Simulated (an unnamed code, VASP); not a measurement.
**Cross-check of BaIBr between VASP and the unnamed code**

Wanted: the spread between two codes on one cell, functional and k mesh. The cell is taken from a series of runs on this material, whose earlier steps may have relaxed, scaled, displaced or heated it; both programs get it as it stands.

Calculated with the unnamed code; plane waves, with VASP 6.6.1 beside it; r2SCAN.

## 1. The starting structure

Symmetry: Pnma, No. 62, orthorhombic system. Conventional cell: a = 8.814 Å, b = 5.124 Å, c = 10.192 Å, α = 90.00°, β = 90.00°, γ = 90.00°. Nearest to Ba lie 4 Br at 3.31 to 3.34 Å and 5 I at 3.67 to 3.76 Å. Nearest to I lie 5 Ba at 3.67 to 3.76 Å. Nearest to Br lie 4 Ba at 3.31 to 3.34 Å. Farther neighbours and most contacts between anions are not listed.

## 2. The unnamed code: relaxation of cell and atoms, r2SCAN

The unnamed code runs on its default PAW (the set named soft_2) files.

The relaxed volume is the usual yardstick between codes: in a stiff, nearly cubic crystal its relative difference is about their pressure difference at one cell divided by the bulk modulus.

The input, input.yaml:

```yaml
crystal:
  lattice:
    - [8.81446039, 0.0, 0.0]
    - [0.0, 5.12429103, 0.0]
    - [0.0, 0.0, 10.19167839]
  atoms:
    - { symbol: Ba, position: [0.72882454, 0.25, 0.37513703] }
    - { symbol: Ba, position: [0.27117546, 0.75, 0.62486297] }
    - { symbol: Ba, position: [0.77117546, 0.75, 0.87513703] }
    - { symbol: Ba, position: [0.22882454, 0.25, 0.12486297] }
    - { symbol: I, position: [0.47161056, 0.25, 0.83177655] }
    - { symbol: I, position: [0.52838944, 0.75, 0.16822345] }
    - { symbol: I, position: [0.02838944, 0.75, 0.33177655] }
    - { symbol: I, position: [0.97161056, 0.25, 0.66822345] }
    - { symbol: Br, position: [0.8564719, 0.25, 0.06668585] }
    - { symbol: Br, position: [0.1435281, 0.75, 0.93331415] }
    - { symbol: Br, position: [0.6435281, 0.75, 0.56668585] }
    - { symbol: Br, position: [0.3564719, 0.25, 0.43331415] }
kpoints:
  mp_grid: { grid: [4, 4, 2] }
hamiltonian:
  xc: r2scan
scf:
  occupations: { method: fermi_dirac, width: 0.02 }
relax:
  f_tol: 0.01
  max_steps: 60
  cell: {}
```

Started as:

```bash
$ dft run input.yaml --threads 3 --pin off --max-ram 92160MiB --backend cuda --events-out ev --progress --plain --runs-dir out --devices 1 --max-vram 13GiB
```

Numbers of over 12 decimals in the logs are rounded to 6 here.

Log:

```text
GPUs: using 1 of 1 available (devices: 1).
Engine: dft, x86_64-unknown-linux-gnu
Pseudopotentials: kind: paw
Pseudopotential: Ba, paw, valence charge 10, recommended cutoff 500 eV (meta_gga), Ba.paw
Pseudopotential: I, paw, valence charge 17, recommended cutoff 500 eV (meta_gga), I.paw
Pseudopotential: Br, paw, valence charge 7, recommended cutoff 500 eV (meta_gga), Br.paw
Functional definition: r2SCAN
  parameter k0 = 0.174
  parameter k1 = 0.065
  parameter a1 = 4.9479
  exchange = r2scan_x(k0 = k0, k1 = k1, a1 = a1)
  correlation = r2scan_c
device memory: the entry about to start is reckoned to put 5.3 GiB on a device that reports 27.0 GiB free (of which the cap on the GPU budget leaves the run 13.0 GiB)
GPU FFT provider: cuFFT
GPU libraries: cuBLAS 13.8.2, cuFFT 12.4.0, cuSOLVER 12.3.4
Crystal: 12 atoms, lattice volume = 460.336 Å³
Basis set: ecut = 500 eV, 11719 PW (Γ), exchange–correlation on 288×160×300 points (64 copies of the dense FFT grid, shifted against one another)
Bands: 82, of which v1, the nominal top of the filled ones, is band 68 counted from 1 (67 counted from 0)
Symmetry: 8 space group operations
Space group: Pnma (ITA 62), of the structure as read, at distance tolerance 7.7e-5 Å
k-points: 18 of 32
Non-local potential: Ba, projectors of the file, l = 0: 3, l = 1: 2, l = 2: 2, l = 3: 2
Non-local potential: I, projectors of the file, l = 0: 2, l = 1: 2, l = 2: 2, l = 3: 2
Non-local potential: Br, projectors of the file, l = 0: 2, l = 1: 2, l = 2: 2
PAW form: soft (Blöchl's): semilocal exchange-correlation on the pseudo side does not see the compensation charge
PAW frozen core: Ba, regenerated for the run's functional (the file was generated under x = pbe(κ = 0.804, μ = 0.219515), c = pbe(β = 0.066725))
PAW frozen core: I, regenerated for the run's functional (the file was generated under x = pbe(κ = 0.804, μ = 0.219515), c = pbe(β = 0.066725))
PAW frozen core: Br, regenerated for the run's functional (the file was generated under x = pbe(κ = 0.804, μ = 0.219515), c = pbe(β = 0.066725))
PAW one-centre angular grid: Ba, 302 points (default); XC on 160 Gauss nodes
PAW one-centre angular grid: I, 590 points (default); XC on 160 Gauss nodes
PAW one-centre angular grid: Br, 302 points (default); XC on 160 Gauss nodes
Initial density: superposition of atomic densities (neutral atoms: chi_scale 0, normalization atom), corrected by the library's trained network
Initial wavefunctions: pseudopotential atomic-orbital guess
GPU buffer pool allocated for 216000 grid points (all kernels)
GPU transforms: local potential and band sums: pruned to the plane-wave sphere, on 72×40×75
Functional: x = r2scan, c = r2scan; τ floored in thin density (d = 2e-4 eV/Å³)
SCF iter   1: F=—  HF=-65169.540308 eV  |F-HF|=—  |Δ(HF+E_count)|=         —  Δρ=3.49e-3  dr2=1.03e-1  dr2_τ=2.08e-2  ethr=1.77e-3  ⟨swp⟩=14.2  Hψ=8354  notcnv=0  defer=3
preconditioner: auto → Resta (q_TF=auto, 2.227 Å⁻¹)  ε∞=2.9  [insulator: Δε(μ)=4.054 eV  Ē_g=11.924 eV  σ=0.020 eV  W_gap=1.00  n_scr=82 (ndim 8)  ℏωp=16.2 eV  f_vac=0.008  D(μ)=0.00/eV (n_scr^D=0)  ε∞_Penn≈2.9]
SCF iter   2: F=—  HF=-65169.669961 eV  |F-HF|=—  |Δ(HF+E_count)|=   1.30e-1  Δρ=1.60e-3  dr2=2.12e-2  dr2_τ=1.00e-3  ethr=7.56e-5  ⟨swp⟩=3.8  Hψ=2863  notcnv=0  defer=140
SCF iter   3: F=—  HF=-65169.666268 eV  |F-HF|=—  |Δ(HF+E_count)|=   3.69e-3  Δρ=3.86e-4  dr2=7.01e-4  dr2_τ=4.52e-5  ethr=1.56e-5  ⟨swp⟩=3.2  Hψ=2436  notcnv=0  defer=104
automatic band count: iteration 3 solves 80 bands in place of 82: the levels show a gap, and the empty bands left out lie too high to hold charge; the band table lists the bands solved (type scf.n_extra_bands for more)
SCF iter   4: F=—  HF=-65169.666598 eV  |F-HF|=—  |Δ(HF+E_count)|=   3.31e-4  Δρ=8.16e-5  dr2=3.03e-5  dr2_τ=1.31e-6  ethr=5.15e-7  ⟨swp⟩=2.0  Hψ=2200  notcnv=0  defer=104
SCF iter   5: F=—  HF=-65169.666640 eV  |F-HF|=—  |Δ(HF+E_count)|=   4.18e-5  Δρ=1.68e-5  dr2=1.50e-6  dr2_τ=9.30e-8  ethr=2.23e-8  ⟨swp⟩=2.0  Hψ=2564  notcnv=0  defer=104
SCF iter   6: F=-65169.666642 eV  HF=-65169.666642 eV  |F-HF|=1.66e-8  |Δ(HF+E_count)|=   1.44e-6  Δρ=3.86e-6  dr2=6.33e-8  dr2_τ=1.33e-8  ethr=7.35e-11  ⟨swp⟩=5.1  Hψ=5991  notcnv=0
SCF 1 converged in 6 iterations: F = -65169.666642 eV  dr2 = 6.33e-8
  greatest PAW one-centre occupation: 0.999 electrons in one spin orbital (limit 2), on the I atom at site 7 (counted from 0), in its partial waves of l = 2
relax step   1: F+E_penalty+E_count = -65169.66664164 eV  Δ(F+E_penalty+E_count) = +0.000e0 eV  max|allowed force component| = 2.229e-2 eV/Å  Δτ_max = 0.0000 Å  P = -0.293 GPa  Ω = 460.336 Å³  (6 SCF iters, dr2 threshold 1.00e-7 eV, accepted)
device memory: the entry about to start is reckoned to put 5.0 GiB (of the 5.3 GiB reckoned in all, the device holds 0.3 GiB already) on a device that reports 28.4 GiB free (of which the cap on the GPU budget leaves the run 12.7 GiB)
GPU FFT provider: cuFFT
[...]
GPU FFT provider: cuFFT
GPU libraries: cuBLAS 13.8.2, cuFFT 12.4.0, cuSOLVER 12.3.4
Initial wavefunctions: pseudopotential atomic-orbital guess (no wavefunctions were taken with the density)
GPU buffer pool allocated for 216000 grid points (all kernels)
GPU transforms: local potential and band sums: pruned to the plane-wave sphere, on 72×40×75
iter 1 solved again at ethr=7.86e-7 eV; its pass at ethr=3.10e-3 eV (dr2=1.07e-3 eV) is discarded
SCF iter   1: F=—  HF=-65169.671795 eV  |F-HF|=—  |Δ(HF+E_count)|=         —  Δρ=8.32e-6  dr2=2.86e-8  dr2_τ=1.36e-7  ethr=7.86e-7  ⟨swp⟩=4.0  Hψ=12341  notcnv=0
eigensolver tolerance schedule: the retry pair's looser diagonalisation over-reported the residual by 37406.05 of it (diagonalisation noise at an unbounded share of the residual, at the tolerance the schedule requests for it); recorded, not acted on — ethr = c·dr2/N_el stays at c = 1.0e-1
preconditioner: auto → Resta (q_TF=auto, 2.231 Å⁻¹)  ε∞=2.9  [insulator: Δε(μ)=3.979 eV  Ē_g=11.886 eV  σ=0.020 eV  W_gap=1.00  n_scr=78 (ndim 8)  ℏωp=16.3 eV  f_vac=0.009  D(μ)=0.00/eV (n_scr^D=0)  ε∞_Penn≈2.9]
SCF iter   2: F=—  HF=-65169.671993 eV  |F-HF|=—  |Δ(HF+E_count)|=   1.97e-4  Δρ=4.46e-6  dr2=9.18e-9  dr2_τ=1.57e-8  ethr=2.10e-11  ⟨swp⟩=4.0  Hψ=4715  notcnv=0
SCF iter   3: F=—  HF=-65169.671993 eV  |F-HF|=—  |Δ(HF+E_count)|=   5.51e-8  Δρ=1.11e-6  dr2=7.57e-10  dr2_τ=7.93e-10  ethr=6.75e-12  ⟨swp⟩=2.1  Hψ=2311  notcnv=0
SCF iter   4: F=-65169.671993 eV  HF=-65169.671993 eV  |F-HF|=2.18e-11  |Δ(HF+E_count)|=   4.39e-9  Δρ=1.01e-7  dr2=3.27e-11  dr2_τ=5.33e-12  ethr=1.00e-12  ⟨swp⟩=6.3  Hψ=7445  notcnv=0
SCF 4 converged in 4 iterations: F = -65169.671993 eV  dr2 = 3.27e-11
relax step   4: F+E_penalty+E_count = -65169.67199281 eV  Δ(F+E_penalty+E_count) = +5.006e-4 eV  max|allowed force component| = 9.492e-4 eV/Å  Δτ_max = 0.0000 Å  P = +0.002 GPa  Ω = 455.375 Å³  stress off target by 5.95e-3 GPa  SCF on the basis re-selected at this cell (its energy is not comparable with the rows above)  (4 SCF iters)
basis re-selected at this cell: Δ(F+E_penalty+E_count) = +5.006e-4 eV, ΔP = -0.000 GPa vs the last step (what re-selecting the basis moved, of the pressure what is left beyond the Pulay correction that the steps carried, after the strain that the cell walked since its last selection, with what the two solves' SCF thresholds leave and, on support functions, any second-order correction that the steps lacked; it is no m [...]
SCF converged after 4 iterations
Free energy (F): -65169.671993 eV
Harris-Foulkes:  -65169.671993 eV  (|F-HF|=2.18e-11)
Internal energy: -65169.671993 eV  (E = F + TS)
E sigma→0 (E₀):  -65169.671993 eV
Fermi energy:    6.850043 eV
--- Per-component energies (eV) ---
  E_band       = -1872.198819
  E_kinetic    = 1965.771056
  E_local      = -10478.836876  (includes V_loc(G=0)·N_el)
  E_nonlocal   = 141.422213
  E_hartree    = 4963.301228
  E_xc         = -2120.557838
  E_vxc        = -1612.538753  (∫ρ·V_xc dr)
  E_paw        = -49444.111663  (= ΣΔE_a)
  E_vpaw       = -1898.528385  (= ΣTr[D̂ρ^β])
  E_aug_tail   = -0.000120  (compensation charges beyond the density's cutoff)
  E_vtau       = 83.910119  (kinetic-family band-sum trace: ∫τ·v_τ [+ j·A + Jᵃ·Aᵃ] dr)
  E_ewald      = -10196.601094
  E_core_change = -0.058899  (= ΣΔE_core)
  E_smearing   = -0.000000  (= −TS)
  E_closure    = -0.000000  (closes the sum)
  Σ components = -65169.671993   (vs F -65169.671993, Δ=0.00e0)
--- Forces (eV/Å), atoms counted from 1 ---
  atom   1  Ba    -0.00008815    -0.00000000    -0.00033804
  atom   2  Ba     0.00008815     0.00000000     0.00033804
  atom   3  Ba     0.00008815     0.00000000    -0.00033804
  atom   4  Ba    -0.00008815    -0.00000000     0.00033804
  atom   5  I     -0.00028915     0.00000000    -0.00086570
  atom   6  I      0.00028915    -0.00000000     0.00086570
  atom   7  I      0.00028915     0.00000000    -0.00086570
  atom   8  I     -0.00028915    -0.00000000     0.00086570
  atom   9  Br    -0.00094916     0.00000000    -0.00028102
  atom  10  Br     0.00094916    -0.00000000     0.00028102
  atom  11  Br     0.00094916    -0.00000000    -0.00028102
  atom  12  Br    -0.00094916     0.00000000     0.00028102
  max |Σ_I F_I| component: 1.75e-18 eV/Å
--- Stress (GPa, compression-positive) ---
        0.002716      -0.000000      -0.000000
       -0.000000       0.005953      -0.000000
       -0.000000      -0.000000      -0.002675
  P = ⅓ Tr σ = 0.0020 GPa (0.020 kbar)
--- Band table (eV; the first three rows and the last of 18) ---
  k-point 0: bands = [... 64 lower, 4.5273, 4.6516, 4.7204, 4.8581, 8.8371, 9.4919, 9.6326, 9.7474, ... 10 higher]
  k-point 1: bands = [... 64 lower, 4.4258, 4.4258, 4.5977, 4.5977, 9.3184, 9.3184, 9.6014, 9.6014, ... 10 higher]
  k-point 2: bands = [... 64 lower, 4.2750, 4.3888, 4.4764, 4.6459, 9.4195, 9.8857, 10.0225, 10.2340, ... 10 higher]
  k-point 17: bands = [... 64 lower, 4.4616, 4.4616, 4.4616, 4.4616, 10.4510, 10.4510, 10.4510, 10.4510, ... 10 higher]
--- Relaxed structure (3 steps of the walk, 3 accepted, 1 SCFs on fresh bases) ---
  F+E_penalty+E_count = -65169.67199281 eV   max|allowed force component| = 9.492e-4 eV/Å   (the final SCF, on the basis selected at the relaxed cell)
  cell:  # Å, volume = 455.3747 Å³
    - [8.784109, 0, 0]
    - [0, 5.107793, -2.0974651013059677e-18]
    - [0, -4.1716385001573946e-18, 10.149342]
  atoms:
    - { symbol: Ba, position: [0.729127, 0.25, 0.375588] }
    - { symbol: Ba, position: [0.270873, 0.75, 0.624412] }
    - { symbol: Ba, position: [0.770873, 0.75, 0.875588] }
    - { symbol: Ba, position: [0.229127, 0.25, 0.124412] }
    - { symbol: I, position: [0.471784, 0.25, 0.830612] }
    - { symbol: I, position: [0.528216, 0.75, 0.169388] }
    - { symbol: I, position: [0.028216, 0.75, 0.330612] }
    - { symbol: I, position: [0.971784, 0.25, 0.669388] }
    - { symbol: Br, position: [0.856411, 0.25, 0.066252] }
    - { symbol: Br, position: [0.143589, 0.75, 0.933748] }
    - { symbol: Br, position: [0.643589, 0.75, 0.566252] }
    - { symbol: Br, position: [0.356411, 0.25, 0.433748] }
```

It took 19 s on 1 × NVIDIA H100 80GB HBM3 (shared by up to 6 runs) with 3 threads of AMD EPYC 7R13 (Zen 3), shared host; peak memory 1.2 GiB.

The column dr2 measures how far the density is from self-consistency, as an energy; F and HF (Harris–Foulkes) agree once it is small.

(Part 1 of 2 ends here.)

[Lines on the potential files, build, host, timing and source positions are cut from VASP's logs without a mark.]

[Logs are printed without paths, hosts, clocks, repeated set-up lines and the standing remarks that a program may print on its own settings, such as how far it seeks lower states.]

[Hosts, paths, dates, database ids (printed as entryN), source tags and the programs' standing remarks are cut or masked in the printed files.]

[VASP runs that did not converge can be left out without a line of their own.]
